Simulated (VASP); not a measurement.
# CuRh2O4 (I4_1/amd) in VASP: single point with PBEsol+U

Aim: the single point of CuRh2O4 with PBEsol+U.

Everything below comes from runs of VASP 6.6.1. Logs are shortened: lines on timing, memory, paths and dates and some standing lists are left out, and cuts for length are marked.

## Step 1: The cell of the first run

The typed cell holds 14 atoms: a = 6.011 Å, b = 6.011 Å, c = 6.011 Å, α = 119.98°, β = 119.98°, γ = 90.03°.

## Step 2: Single point, PBEsol+U, collinear spin, ferromagnetic start

Contents of INCAR:

```
SYSTEM = CuRh2O4
ALGO = Normal ; EDIFF = 1E-6
ENCUT = 520 ; GGA = PS
ISIF = 2 ; ISMEAR = -1
ISPIN = 2 ; KPAR = 4
LASPH = .True. ; LCHARG = .False.
LDAU = .True. ; LDAUJ = 0 0 0
LDAUL = 2 -1 -1 ; LDAUPRINT = 1
LDAUTYPE = 2 ; LDAUU = 4 0 0
LMAXMIX = 4 ; LORBIT = 11
LREAL = .False. ; LWAVE = .False.
MAGMOM = 0.6 0.6 0.6 0.6 0.6 0.6 0 0 0 0 0 0 0 0 ; NBANDS = 82
NELM = 150 ; PREC = Accurate
SIGMA = 0.05
```

Contents of KPOINTS:

```
k-points
0
Gamma
  6 6 6
  0 0 0
```

Contents of POSCAR:

```
CuRh2O4
1.0
   -3.0063082098      3.0063082098      4.2492700234
    3.0063082098     -3.0063082098      4.2492700234
    3.0063082098      3.0063082098     -4.2492700234
Cu Rh O
2 4 8
Direct
    0.0000000000      0.0000000000      0.0000000000
    0.7500000000      0.2500000000      0.5000000000
    0.8750000000      0.6250000000      0.2500000000
    0.3750000000      0.6250000000      0.2500000000
    0.3750000000      0.6250000000      0.7500000000
    0.3750000000      0.1250000000      0.7500000000
    0.6118196257      0.3879429657      0.2238766600
    0.1379429657      0.4140663057      0.2761233400
    0.1640663057      0.3879429657      0.7761233400
    0.1379429657      0.8618196257      0.7238766600
    0.1381803743      0.8620570343      0.2761233400
    0.6120570343      0.3881803743      0.7761233400
    0.5859336943      0.8620570343      0.7238766600
    0.6120570343      0.8359336943      0.2238766600
```

Potentials or basis: VASP PAW PBE potentials, release 64 (Cu, Rh_pv, O).

Launch:

```console
$ cat potpaw_PBE.64/Cu/POTCAR potpaw_PBE.64/Rh_pv/POTCAR potpaw_PBE.64/O/POTCAR > POTCAR
$ mpirun -np 4 vasp_std > vasp.out
```

OUTCAR:

```text
SYSTEM = CuRh2O4
   EDIFF = 1E-6
   ENCUT = 520
   GGA = PS
   ISIF = 2
   ISMEAR = -1
   ISPIN = 2
   LASPH = .True.
   LORBIT = 11
   LREAL = .False.
   NELM = 150
   PREC = Accurate

 ion  position               nearest neighbor table
   1  0.000  0.000  0.000-   8 2.03  10 2.03  11 2.03  13 2.03
   2  0.750  0.250  0.500-   7 2.03   9 2.03  12 2.03  14 2.03
   3  0.875  0.625  0.250-   7 2.02  11 2.02  10 2.02   8 2.02  12 2.02  14 2.02   4 3.01   6 3.01
                             4 3.01   6 3.01   5 3.01   5 3.01
   4  0.375  0.625  0.250-   8 2.02  14 2.02   9 2.02  11 2.02  13 2.02   7 2.02   3 3.01   5 3.01
                             5 3.01   3 3.01   6 3.01   6 3.01
   5  0.375  0.625  0.750-   9 2.02  13 2.02  10 2.02  12 2.02   8 2.02  14 2.02   4 3.01   6 3.01
                             4 3.01   6 3.01   3 3.01   3 3.01
   6  0.375  0.125  0.750-  10 2.02  12 2.02   7 2.02  11 2.02   9 2.02  13 2.02   3 3.01   5 3.01
                             5 3.01   3 3.01   4 3.01   4 3.01
   7  0.612  0.388  0.224-   3 2.02   4 2.02   6 2.02   2 2.03
   8  0.138  0.414  0.276-   4 2.02   3 2.02   5 2.02   1 2.03
   9  0.164  0.388  0.776-   5 2.02   4 2.02   6 2.02   2 2.03
  10  0.138  0.862  0.724-   6 2.02   5 2.02   3 2.02   1 2.03
  11  0.138  0.862  0.276-   3 2.02   4 2.02   6 2.02   1 2.03
  12  0.612  0.388  0.776-   6 2.02   5 2.02   3 2.02   2 2.03
  13  0.586  0.862  0.724-   5 2.02   4 2.02   6 2.02   1 2.03
  14  0.612  0.836  0.224-   4 2.02   3 2.02   5 2.02   2 2.03

  LATTYP: Found a body centered tetragonal cell.
 ALAT       =     6.0126164196
 C/A-ratio  =     1.4134512255

  Lattice vectors:

 A1 = (  -3.0063082098,   3.0063082098,   4.2492700234)
 A2 = (   3.0063082098,  -3.0063082098,   4.2492700234)
 A3 = (   3.0063082098,   3.0063082098,  -4.2492700234)

Analysis of symmetry for initial positions (statically):
=====================================================================
 Subroutine PRICEL returns:
 Original cell was already a primitive cell.

 Routine SETGRP: Setting up the symmetry group for a
 body centered tetragonal supercell.

 Subroutine GETGRP returns: Found 16 space group operations
 (whereof  8 operations were pure point group operations)
 out of a pool of 16 trial point group operations.

The static configuration has the point symmetry D_2d.
 The point group associated with its full space group is D_4h.

Analysis of symmetry for dynamics (positions and initial velocities):
=====================================================================
[... 278 lines left out ...]

 k-point     1 :       0.0000    0.0000    0.0000
  band No.  band energies     occupation
      1     -40.8590      1.00000
      2     -40.6874      1.00000
      3     -40.6871      1.00000
      4     -40.6871      1.00000
      5     -40.5844      1.00000
      6     -40.5836      1.00000
[... 3833 lines left out ...]
     76      12.5506      0.00000
     77      13.6389      0.00000

 [... further k-points ...]

 [bands above 77 left out]

------------------------ aborting loop because EDIFF is reached ----------------------------------------

  FORCE on cell =-STRESS in cart. coord.  units (eV):
  Direction    XX          YY          ZZ          XY          YZ          ZX
  --------------------------------------------------------------------------------------
  -------------------------------------------------------------------------------------
  Total       -0.5482273     -0.5482273     -0.5286701      0.0000000     -0.0000000      0.0000000
  in kB       -5.7178128     -5.7178128     -5.5138377      0.0000000     -0.0000000      0.0000000
  external PRESSURE =      -5.6498211 kB  Pullay stress =       0.0000000 kB

 VOLUME and BASIS-vectors are now :
 -----------------------------------------------------------------------------
  energy-cutoff  :      520.00
  volume of cell :      153.62
      direct lattice vectors                 reciprocal lattice vectors
    -3.006308210  3.006308210  4.249270023     0.000000000  0.166316946  0.117667269
     3.006308210 -3.006308210  4.249270023     0.166316946  0.000000000  0.117667269
     3.006308210  3.006308210 -4.249270023     0.166316946  0.166316946  0.000000000

 POSITION                                       TOTAL-FORCE (eV/Angst)
 -----------------------------------------------------------------------------------
      0.00000      0.00000      0.00000         0.000000     -0.000000     -0.000000
      0.00000      3.00631      2.12464         0.000000     -0.000000     -0.000000
      0.00000      1.50315      5.31159         0.000000     -0.000000     -0.000000
      1.50315     -0.00000      3.18695         0.000000     -0.000000     -0.000000
      3.00631      1.50315      1.06232         0.000000     -0.000000     -0.000000
      1.50315      3.00631     -1.06232         0.000000     -0.000000     -0.000000
     -0.00000      1.34608      3.29695         0.000000      0.171558     -0.121297
      1.66022      0.00000      1.17231        -0.171558     -0.000000     -0.121297
      3.00631      1.66022     -0.95232         0.000000     -0.171558     -0.121297
      4.35239      0.00000      1.17231         0.171558     -0.000000     -0.121297
      3.00631     -1.34608      3.07696         0.000000     -0.171558      0.121297
      1.66022      3.00631      0.95232        -0.171558     -0.000000      0.121297
      3.00631      1.34608      3.07696        -0.000000      0.171558      0.121297
      1.34608      0.00000      5.20159         0.171558     -0.000000      0.121297
 -----------------------------------------------------------------------------------
    total drift:                                0.000000     -0.000000      0.000000

  FREE ENERGIE OF THE ION-ELECTRON SYSTEM (eV)
  ---------------------------------------------------
  free  energy   TOTEN  =       -90.4224392080 eV

  energy  without entropy=      -90.2832088091  energy(sigma->0) =      -90.35282401

 total charge

# of ion       s       p       d       tot
------------------------------------------
    1        0.282   0.285   9.375   9.942
    2        0.282   0.285   9.375   9.942
    3        0.353   6.345   7.033  13.731
    4        0.353   6.345   7.033  13.731
    5        0.353   6.345   7.033  13.731
    6        0.353   6.345   7.033  13.731
    7        1.556   3.389   0.000   4.946
    8        1.556   3.389   0.000   4.946
    9        1.556   3.389   0.000   4.946
   10        1.556   3.389   0.000   4.946
   11        1.556   3.389   0.000   4.946
   12        1.556   3.389   0.000   4.946
   13        1.556   3.389   0.000   4.946
   14        1.556   3.389   0.000   4.946
--------------------------------------------------
tot         14.425  53.066  46.881 114.371

 magnetization (x)

# of ion       s       p       d       tot
------------------------------------------
    1       -0.000   0.000   0.000   0.000
    2       -0.000   0.000   0.000   0.000
    3        0.000   0.000   0.000   0.000
    4        0.000   0.000   0.000   0.000
    5        0.000   0.000   0.000   0.000
    6        0.000   0.000   0.000   0.000
    7        0.000   0.000   0.000   0.000
    8        0.000   0.000   0.000   0.000
    9        0.000   0.000   0.000   0.000
   10        0.000   0.000   0.000   0.000
   11        0.000   0.000   0.000   0.000
   12        0.000   0.000   0.000   0.000
   13        0.000   0.000   0.000   0.000
   14        0.000   0.000   0.000   0.000
--------------------------------------------------
tot          0.000   0.001   0.002   0.003
```

OSZICAR:

```text
N       E                     dE             d eps       ncg     rms          rms(c)
DAV:   1     0.194186474122E+04    0.19419E+04   -0.67673E+04 10232   0.203E+03
DAV:   2     0.166800583576E+03   -0.17751E+04   -0.16635E+04 10720   0.609E+02
[... 14 lines left out ...]
DAV:  17    -0.904225790070E+02    0.84361E-03   -0.23471E-03 14522   0.684E-01    0.143E-01
DAV:  18    -0.904226466822E+02   -0.67675E-04   -0.10004E-03 14788   0.663E-01    0.776E-02
DAV:  19    -0.904224318042E+02    0.21488E-03   -0.69158E-04 13984   0.443E-01    0.346E-02
DAV:  20    -0.904224384612E+02   -0.66571E-05   -0.11732E-04 13322   0.963E-02    0.143E-02
DAV:  21    -0.904224394629E+02   -0.10016E-05   -0.86619E-06 11530   0.353E-02    0.707E-03
DAV:  22    -0.904224392080E+02    0.25484E-06   -0.79408E-07  6676   0.118E-02
   1 F= -.90422439E+02 E0= -.90352824E+02  d E =-.139230E+00  mag=     0.0022
```

stdout:

```text
POSCAR found type information on POSCAR CuRhO
 POSCAR found :  3 types and      14 ions
 scaLAPACK will be used
 -----------------------------------------------------------------------------
|                                                                             |
|                                                                             |
|     You enforced a specific xc type in the INCAR file but a different       |
|     I HOPE YOU KNOW WHAT YOU ARE DOING!                                     |
|                                                                             |
 -----------------------------------------------------------------------------

 LDA part: xc-table for (Slater+PW92), standard interpolation
 POSCAR, INCAR and KPOINTS ok, starting setup
 FFT: planning ... GRIDC
 FFT: planning ... GRID_SOFT
 FFT: planning ... GRID
 WAVECAR not read
 entering main loop
```

It took 4.3 min on 4 MPI ranks of Intel Xeon Platinum 8559C (Emerald Rapids), shared host; peak memory 0.75 GiB.

What came out:

```yaml
Free_energy: -90.4224 eV
Pressure: -0.6 GPa
Largest_force: 0.210 eV/Å
Band_gap_on_the_k_mesh: zero (filled and empty bands overlap)
Net_moment: 0.00 μB per cell
Valence_electrons_inside_the_program's_atomic_spheres: Cu 9.94; Rh 13.73; O 4.95
```

Forces in eV/Å, atoms in the order of the input:
```
Cu   0.000  0.000  0.000
Cu   0.000  0.000  0.000
Rh   0.000  0.000  0.000
Rh   0.000  0.000  0.000
Rh   0.000  0.000  0.000
Rh   0.000  0.000  0.000
O    0.000  0.172 -0.121
O   -0.172  0.000 -0.121
O    0.000 -0.172 -0.121
O    0.172  0.000 -0.121
O    0.000 -0.172  0.121
O   -0.172  0.000  0.121
O    0.000  0.172  0.121
O    0.172  0.000  0.121
```

Levels at points of the mesh, in eV from the Fermi level:
Spin up:
```tsv
k point	band 63	band 64	band 65	band 66	band 67	band 68	band 69	band 70
(0.00, 0.00, 0.00)	-0.64	-0.36	-0.36	-0.36	2.50	2.50	2.50	2.83
(0.50, 0.00, 0.00)	-0.27	-0.26	-0.26	-0.09	2.07	2.24	2.24	2.30
(0.50, 0.50, 0.00)	0.01	0.01	0.12	0.12	1.35	1.35	2.03	2.03
(0.50, 0.50, 0.50)	0.01	0.01	0.12	0.12	1.35	1.35	2.03	2.03
```
Spin down:
| k point | band 63 | band 64 | band 65 | band 66 | band 67 | band 68 | band 69 | band 70 |
| --- | --- | --- | --- | --- | --- | --- | --- | --- |
| (0.00, 0.00, 0.00) | -0.64 | -0.36 | -0.36 | -0.36 | 2.50 | 2.50 | 2.50 | 2.83 |
| (0.50, 0.00, 0.00) | -0.27 | -0.26 | -0.26 | -0.09 | 2.07 | 2.24 | 2.24 | 2.30 |
| (0.50, 0.50, 0.00) | 0.01 | 0.01 | 0.12 | 0.12 | 1.35 | 1.35 | 2.03 | 2.03 |
| (0.50, 0.50, 0.50) | 0.01 | 0.01 | 0.12 | 0.12 | 1.35 | 1.35 | 2.03 | 2.03 |

Eigenvalues of the final occupation matrices:
```csv
site,spin,trace,eigenvalues
site 1 d,1,4.70,0.93 0.93 0.93 0.95 0.95
site 1 d,2,4.70,0.93 0.93 0.93 0.95 0.95
site 2 d,1,4.70,0.93 0.93 0.93 0.95 0.95
site 2 d,2,4.70,0.93 0.93 0.93 0.95 0.95
```

Caveat: the PAW data sets were made with another functional, which shifts forces and pressure a little. The state reached can hang on the start; a lower one may exist.
